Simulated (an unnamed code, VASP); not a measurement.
# TiSe2: VASP beside the unnamed code

One calculation is typed for both programs; each brings its own data sets and cutoff. How far apart do they land?

Calculated with the unnamed code; plane waves, with VASP 6.6.1 beside it; single point at PBEsol.

**1. The starting structure**

Symmetry: P-3m1, No. 164, trigonal system. Conventional cell: a = 3.536 Å, b = 3.536 Å, c = 6.004 Å, α = 90.00°, β = 90.00°, γ = 120.00°. Nearest to Se lie 3 Ti at 2.55 Å. Nearest to Ti lie 6 Se at 2.55 Å. Farther neighbours and most contacts between anions are not listed.

**2. The unnamed code: single point, PBEsol**

The unnamed code runs on its default PAW (the set named soft_2) files.

A single point gives forces, pressure and levels at one fixed geometry, so differences don't come from the geometry; what else differs is listed under the comparison.

The input, input.yaml:

```yaml
crystal:
  lattice:
    - [3.536, 0.0, 0.0]
    - [-1.768, 3.0622658278, 0.0]
    - [0.0, 0.0, 6.004]
  atoms:
    - { symbol: Se, position: [0.6666666667, 0.3333333333, 0.7448] }
    - { symbol: Se, position: [0.3333333333, 0.6666666667, 0.2552] }
    - { symbol: Ti, position: [0.0, 0.0, 0.0] }
hamiltonian:
  xc: pbesol
  pseudopotentials: { kind: paw }
kpoints:
  mp_grid: { grid: [8, 8, 4] }
scf:
  occupations: { method: gaussian, width: 0.05 }
  n_extra_bands: 4
output:
  forces: true
  stress: true
  eigenvalues: true
```

Started as:

```console
> dft run input.yaml --threads 2 --pin off --max-ram 4608MiB --backend cpu --events-out ev --progress --plain --runs-dir out
```

Numbers of over 12 decimals in the logs are rounded to 6 here.

Output:

```text
scf.n_extra_bands = 4 over 22 filled bands (N_el = 44.0): the run solves 26 bands
Engine: dft, aarch64-unknown-linux-gnu
Pseudopotentials: kind: paw
Pseudopotential: Se, paw, valence charge 16, recommended cutoff 420 eV (normal), Se.paw
Pseudopotential: Ti, paw, valence charge 12, recommended cutoff 420 eV (normal), Ti.paw
Functional definition: PBEsol
  exchange = pbesol_x
  correlation = pbesol_c
Crystal: 3 atoms, lattice volume = 65.012 Å³
Basis set: ecut = 420 eV, 1287 PW (Γ), exchange–correlation on 48×48×90 points (8 copies of the dense FFT grid, shifted against one another)
Bands: 26, of which v1, the nominal top of the filled ones, is band 22 counted from 1 (21 counted from 0)
Symmetry: 12 space group operations
Space group: P-3m1 (ITA 164), of the structure as read, at distance tolerance 4.0e-5 Å
k-points: 35 of 256
Non-local potential: Se, projectors of the file, l = 0: 2, l = 1: 2, l = 2: 3, l = 3: 1
Non-local potential: Ti, projectors of the file, l = 0: 3, l = 1: 2, l = 2: 3, l = 3: 1
PAW form: soft (Blöchl's): semilocal exchange-correlation on the pseudo side does not see the compensation charge
PAW frozen core: Se, regenerated for the run's functional, and the local potential with it (the file was generated under x = pbe(κ = 0.804, μ = 0.219515), c = pbe(β = 0.066725))
PAW frozen core: Ti, regenerated for the run's functional, and the local potential with it (the file was generated under x = pbe(κ = 0.804, μ = 0.219515), c = pbe(β = 0.066725))
PAW one-centre angular grid: Se, 590 points (default); XC on 64 Gauss nodes
PAW one-centre angular grid: Ti, 590 points (default); XC on 64 Gauss nodes
Initial density: superposition of atomic densities (neutral atoms: chi_scale 0, normalization atom), corrected by the library's trained network
Initial wavefunctions: pseudopotential atomic-orbital guess
Functional: x = pbesol(κ = 0.804, μ = 0.123457), c = pbesol(β = 0.046)
SCF iter   1: F=—  HF=-13325.728972 eV  |F-HF|=—  |Δ(HF+E_count)|=         —  Δρ=4.14e-3  dr2=1.18e-2  ethr=1.77e-3  ⟨swp⟩=5.5  Hψ=3432  notcnv=0
preconditioner: auto → LDOS  [metal: Δε(μ)=0.007 eV  Ē_g=6.851 eV  σ=0.050 eV  W_gap=0.08  n_scr=22 (ndim 8)  ℏωp=18.4 eV  f_vac=0.032  D(μ)=1.60/eV (n_scr^D=10)  β→1.0]
SCF iter   2: F=—  HF=-13325.727870 eV  |F-HF|=—  |Δ(HF+E_count)|=   1.10e-3  Δρ=2.67e-3  dr2=5.22e-3  ethr=2.68e-5  ⟨swp⟩=2.0  Hψ=2098  notcnv=0  defer=2
SCF iter   3: F=—  HF=-13325.726691 eV  |F-HF|=—  |Δ(HF+E_count)|=   1.18e-3  Δρ=5.85e-4  dr2=2.86e-4  ethr=1.19e-5  ⟨swp⟩=2.0  Hψ=1781  notcnv=0  defer=2
SCF iter   4: F=—  HF=-13325.726665 eV  |F-HF|=—  |Δ(HF+E_count)|=   2.59e-5  Δρ=1.05e-4  dr2=9.78e-6  ethr=6.50e-7  ⟨swp⟩=2.1  Hψ=1078  notcnv=0  defer=2
SCF iter   5: F=—  HF=-13325.726669 eV  |F-HF|=—  |Δ(HF+E_count)|=   4.32e-6  Δρ=4.03e-5  dr2=1.25e-6  ethr=2.22e-8  ⟨swp⟩=2.0  Hψ=1636  notcnv=0  defer=2
SCF iter   6: F=-13325.726669 eV  HF=-13325.726669 eV  |F-HF|=3.64e-9  |Δ(HF+E_count)|=   1.02e-7  Δρ=9.72e-6  dr2=5.29e-8  ethr=2.27e-10  ⟨swp⟩=3.3  Hψ=3566  notcnv=0
SCF 1 converged in 6 iterations: F = -13325.726669 eV  dr2 = 5.29e-8
  greatest PAW one-centre occupation: 1.000 electrons in one spin orbital (limit 2), on the Se atom at site 1 (counted from 0), in its partial waves of l = 2
SCF converged after 6 iterations
Free energy (F): -13325.726669 eV
Harris-Foulkes:  -13325.726669 eV  (|F-HF|=3.64e-9)
Internal energy: -13325.724815 eV  (E = F + TS)
E sigma→0 (E₀):  -13325.725742 eV
Entropy (-TS):   -0.001855 eV (-0.618 meV/atom)
Fermi energy:    9.546438 eV
--- Per-component energies (eV) ---
  E_band       = -927.658575
  E_kinetic    = 508.672382
  E_local      = -5783.429714  (includes V_loc(G=0)·N_el)
  E_nonlocal   = -1177.445195
  E_hartree    = 2788.118872
  E_xc         = -304.065730
  E_vxc        = -318.612522  (∫ρ·V_xc dr)
  E_paw        = -4757.083807  (= ΣΔE_a)
  E_vpaw       = 266.917321  (= ΣTr[D̂ρ^β])
  E_aug_tail   = -0.001092  (compensation charges beyond the density's cutoff)
  E_ewald      = -4602.646816
  E_core_change = 2.156285  (= ΣΔE_core)
  E_smearing   = -0.001855  (= −TS)
  E_closure    = 0.000000  (closes the sum)
  Σ components = -13325.726669   (vs F -13325.726669, Δ=0.00e0)
--- Forces (eV/Å), atoms counted from 1 ---
  atom   1  Se     0.00000000     0.00000000     0.09173459
  atom   2  Se    -0.00000000    -0.00000000    -0.09173459
  atom   3  Ti     0.00000000     0.00000000     0.00000000
  max |Σ_I F_I| component: 1.31e-31 eV/Å
--- Stress (GPa, compression-positive) ---
       -2.877933      -0.000000      -0.000000
       -0.000000      -2.877933      -0.000000
       -0.000000      -0.000000      -1.512327
  P = ⅓ Tr σ = -2.4227 GPa (-24.227 kbar)
--- Band table (eV; the first three rows and the last of 35) ---
  k-point 0: bands = [... 18 lower, 7.2329, 9.7234, 9.9986, 9.9986, 10.0190, 10.0190, 10.1714, 12.8813]
  k-point 1: bands = [... 18 lower, 7.2604, 8.3425, 9.9023, 9.9023, 9.9941, 9.9941, 10.6370, 13.0474]
  k-point 2: bands = [... 18 lower, 7.2891, 7.2891, 9.7973, 9.7973, 9.9839, 9.9839, 10.7531, 13.2116]
  k-point 34: bands = [... 18 lower, 6.1330, 6.4994, 7.3842, 7.6395, 10.3978, 10.8947, 10.9159, 12.6360]
```

It took 1.9 s on 2 threads of Arm Neoverse V1, shared host; peak memory 0.36 GiB.

The run ends at a pressure of -2.42 GPa, with forces up to 0.092 eV/Å.

**3. VASP: single point, PBEsol**

The same cell, functional, mesh and smearing now go to VASP, with its own data sets and cutoff.

Lines of VASP's logs that name or quote its potential files are left out.

The input, INCAR:

```
SYSTEM = TiSe2
PREC = Accurate
ENCUT = 400
EDIFF = 1E-05
NELM = 100
ISMEAR = 0
SIGMA = 0.05
LREAL = .FALSE.
ALGO = Normal
GGA = PS
NBANDS = 18
LASPH = .TRUE.
LORBIT = 11
LWAVE = .FALSE.
LCHARG = .FALSE.
KPAR = 4
```

The input, POSCAR:

```
TiSe2
1.0
    3.5360000000      0.0000000000      0.0000000000
   -1.7680000000      3.0622658278      0.0000000000
    0.0000000000      0.0000000000      6.0040000000
Se Ti
2 1
Direct
    0.6666666667      0.3333333333      0.7448000000
    0.3333333333      0.6666666667      0.2552000000
    0.0000000000      0.0000000000      0.0000000000
```

The input, KPOINTS:

```
Automatic mesh
0
Gamma
8 8 4
0 0 0
```

Potentials, in the order of the species: Se and Ti_sv (PBE family, release 64).

Started as:

```console
> mpirun -np 4 vasp_std
```

Output:

```text
[banner, memory and clock lines left out]
running    4 mpi-ranks, on    1 nodes
 distrk:  each k-point on    1 cores,    4 groups
 distr:  one band on    1 cores,    1 groups

 POSCAR found type information on POSCAR SeTi
 POSCAR found :  2 types and       3 ions
|                                                                             |
|               ----> ADVICE to this user running VASP <----                  |
|                                                                             |
|     You enforced a specific xc type in the INCAR file but a different       |
|     [... a line on the potential file left out ...]
|     I HOPE YOU KNOW WHAT YOU ARE DOING!                                     |
|                                                                             |

 LDA part: xc-table for (Slater+PW92), standard interpolation
 POSCAR, INCAR and KPOINTS ok, starting setup
 FFT: planning ... GRIDC
 FFT: planning ... GRID_SOFT
 FFT: planning ... GRID
 WAVECAR not read
 entering main loop
       N       E                     dE             d eps       ncg     rms          rms(c)
DAV:   1     0.173371585384E+03    0.17337E+03   -0.99519E+03  1260   0.109E+03
DAV:   2    -0.712703394288E+01   -0.18050E+03   -0.17601E+03  1394   0.300E+02
DAV:   3    -0.220899079443E+02   -0.14963E+02   -0.14768E+02  1772   0.860E+01
DAV:   4    -0.225842014684E+02   -0.49429E+00   -0.49324E+00  1656   0.145E+01
DAV:   5    -0.226025342482E+02   -0.18333E-01   -0.18327E-01  1858   0.237E+00    0.125E+01
DAV:   6    -0.210811092804E+02    0.15214E+01   -0.33661E+01  1436   0.439E+01    0.110E+01
DAV:   7    -0.197565626465E+02    0.13245E+01   -0.22359E+01  1604   0.322E+01    0.495E+00
DAV:   8    -0.195006044187E+02    0.25596E+00   -0.30294E+00  1388   0.133E+01    0.206E+00
DAV:   9    -0.194451735814E+02    0.55431E-01   -0.33633E-01  1434   0.439E+00    0.518E-01
DAV:  10    -0.194446835254E+02    0.49006E-03   -0.27735E-02  1594   0.122E+00    0.247E-01
DAV:  11    -0.194452215744E+02   -0.53805E-03   -0.12557E-02  1660   0.735E-01    0.205E-01
DAV:  12    -0.194444098909E+02    0.81168E-03   -0.38325E-03  1650   0.415E-01    0.393E-02
DAV:  13    -0.194444124171E+02   -0.25261E-05   -0.60674E-05  1456   0.566E-02
   1 F= -.19444412E+02 E0= -.19443523E+02  d E =-.177902E-02
```

OUTCAR, selected parts (step 3):

```text
ion  position               nearest neighbor table
   1  0.667  0.333  0.745-   3 2.55   3 2.55   3 2.55
   2  0.333  0.667  0.255-   3 2.55   3 2.55   3 2.55
   3  0.000  0.000  0.000-   1 2.55   2 2.55   1 2.55   2 2.55   1 2.55   2 2.55

  LATTYP: Found a hexagonal cell.
 ALAT       =     3.5360000000
 C/A-ratio  =     1.6979638009

 Subroutine GETGRP returns: Found 12 space group operations
 (whereof 12 operations were pure point group operations)

The static configuration has the point symmetry D_3d.

 Found     35 irreducible k-points:

   k-points           NKPTS =     35   k-points in BZ     NKDIM =     35   number of bands    NBANDS=     18

   dimension x,y,z NGX =    24 NGY =   24 NGZ =   40
   dimension x,y,z NGXF=    48 NGYF=   48 NGZF=   80

   ENCUT  =  400.0 eV  29.40 Ry    5.42 a.u.   5.77  5.77  9.79*2*pi/ulx,y,z

   NELECT =      24.0000    total number of electrons

 k-points in reciprocal lattice and weights: Automatic mesh
   0.00000000  0.00000000  0.00000000       0.004
   0.12500000 -0.00000000  0.00000000       0.023
   0.25000000 -0.00000000  0.00000000       0.023
   0.37500000 -0.00000000  0.00000000       0.023
   0.50000000 -0.00000000  0.00000000       0.012
   0.12500000  0.12500000  0.00000000       0.023
   0.25000000  0.12500000  0.00000000       0.047
   0.37500000  0.12500000  0.00000000       0.047
   0.25000000  0.25000000  0.00000000       0.023
[...]
0.25000000  0.25000000  0.50000000       0.023
   0.37500000  0.25000000  0.50000000       0.023

 average (electrostatic) potential at core
       1 -53.1870       2 -53.1870       3 -76.7264

 E-fermi :   4.6859

 k-point     1 :       0.0000    0.0000    0.0000
  band No.  band energies     occupation
    ...
      5      -9.2909      2.00000
      6      -7.8535      2.00000
      7      -0.7092      2.00000
      8       2.3733      2.00000
      9       2.3733      2.00000
     10       4.8721      0.00000
     11       5.1329      0.00000
     12       5.1329      0.00000
     13       5.1666      0.00000
     14       5.1666      0.00000
    ...

 k-point     2 :       0.1250   -0.0000    0.0000
  band No.  band energies     occupation
    ...
      7      -0.4849      2.00000
      8       1.9936      2.00000
      9       2.4188      2.00000
     10       3.6785      2.00000
     11       4.3419      2.00000
     12       4.7607      0.03429
     13       5.1665      0.00000
     14       5.7342      0.00000
     15       5.8101      0.00000
     16       7.6646      0.00000
    ...

 k-point     3 :       0.2500   -0.0000    0.0000
  band No.  band energies     occupation
    ...
      8       1.2341      2.00000
      9       1.8731      2.00000
     10       2.4882      2.00000
     11       3.6899      2.00000
     12       3.9263      2.00000
     13       4.9824      0.00000
     14       6.0413      0.00000
     15       6.0647      0.00000
     16       7.8475      0.00000
     17       8.0558      0.00000
    ...

  Total       -1.1363733     -1.1363733     -0.5420929      0.0000000     -0.0000000      0.0000000
  in kB      -28.0050136    -28.0050136    -13.3594463      0.0000000     -0.0000000      0.0000000
  external PRESSURE =     -23.1231578 kB  Pullay stress =       0.0000000 kB

  energy-cutoff  :      400.00
  volume of cell :       65.01
      direct lattice vectors                 reciprocal lattice vectors
     3.536000000  0.000000000  0.000000000     0.282805430  0.163277791  0.000000000
    -1.768000000  3.062265828  0.000000000     0.000000000  0.326555582  0.000000000
     0.000000000  0.000000000  6.004000000     0.000000000  0.000000000  0.166555630

 POSITION                                       TOTAL-FORCE (eV/Angst)
 -----------------------------------------------------------------------------------
      1.76800      1.02076      4.47178        -0.000000     -0.000000      0.064667
     -0.00000      2.04151      1.53222         0.000000      0.000000     -0.064667
      0.00000      0.00000      0.00000        -0.000000      0.000000      0.000000
 -----------------------------------------------------------------------------------
    total drift:                               -0.000000     -0.000000      0.000000

  FREE ENERGIE OF THE ION-ELECTRON SYSTEM (eV)
  ---------------------------------------------------
  free  energy   TOTEN  =       -19.4444124171 eV

  energy  without entropy=      -19.4426334014  energy(sigma->0) =      -19.44352291

 total charge
# of ion       s       p       d       tot
------------------------------------------
    1        1.474   2.338   0.036   3.847
    2        1.474   2.338   0.036   3.847
    3        2.180   6.161   1.843  10.184
--------------------------------------------------
tot          5.127  10.837   1.915  17.879

[... 3 further parts left out ...]
```

This run has no spin polarisation, so a moment on Ti, if there is one, isn't seen.

**4. Differences**

Known differences besides the potentials themselves: the data sets hold 44 valence electrons in the unnamed code (default PAW (the set named soft_2) files) and 24 in VASP; the cutoff is 420 eV in the unnamed code and 400 eV in VASP; the unnamed code makes its cores anew for this functional, VASP keeps those of its PBE data sets. Total energies have different zeros and are not compared.

The two programs side by side:

```
      quantity  unnamed  VASP  difference
pressure (GPa)   -2.42  -2.31       -0.11
```

Forces (eV/Å; atoms numbered as in POSCAR):

```
atom       unnamed x, y, z          VASP x, y, z
 Se1   0.000, 0.000, 0.092   0.000, 0.000, 0.065
 Se2  0.000, 0.000, -0.092  0.000, 0.000, -0.065
 Ti3   0.000, 0.000, 0.000   0.000, 0.000, 0.000
```

The forces differ by 13 meV/Å r.m.s., which is 41.9 % of the r.m.s. force of 0.03 eV/Å (both taken over all components).

**5. Other set-ups**

Further runs change the set-up of one program: the unnamed code's method, potentials or start, or VASP's data sets, cutoff or form of LDA. The table gives the unnamed code less VASP for each quantity, since a change that brings one quantity closer may part another.

```
                                        run  r.m.s. force difference (meV/Å)  pressure (GPa)
                                   as above                               13           -0.11
                       cores kept as stored                               10          -0.075
         unnamed's all-electron LAPW method                               13           -0.11
   unnamed's larger PAW set (cutoff 910 eV)                               12           -0.11
norm-conserving potentials (cutoff 1170 eV)                               14           -0.12
```

Wall times of the further runs, in the table's order: the unnamed code 1.9 s, the unnamed code 15 s, the unnamed code 8.1 s and the unnamed code 6.3 s, on 2 threads of Arm Neoverse V1, shared host.

**6. What came out**

| Quantity | Value |
| --- | --- |
| r.m.s. force difference (single point, PBEsol) | 13 meV/Å |

What this shows: The r.m.s. force difference is 13 meV/Å (single point, PBEsol), beyond the 12 meV/Å picked in this series as the mark of a large difference. Single point, PBEsol, cores kept as stored: the difference in pressure goes from -0.11 to -0.075 GPa. Such differences can come from data sets, numerical settings and the points named under the comparisons, not from the functional's error against experiment.

[Lines on the potential files, build, host, timing and source positions are cut from VASP's logs without a mark.]

[Logs are printed without paths, hosts, clocks, repeated set-up lines and the standing remarks that a program may print on its own settings, such as how far it seeks lower states.]

[Hosts, paths, dates, database ids (printed as entryN), source tags and the programs' standing remarks are cut or masked in the printed files.]
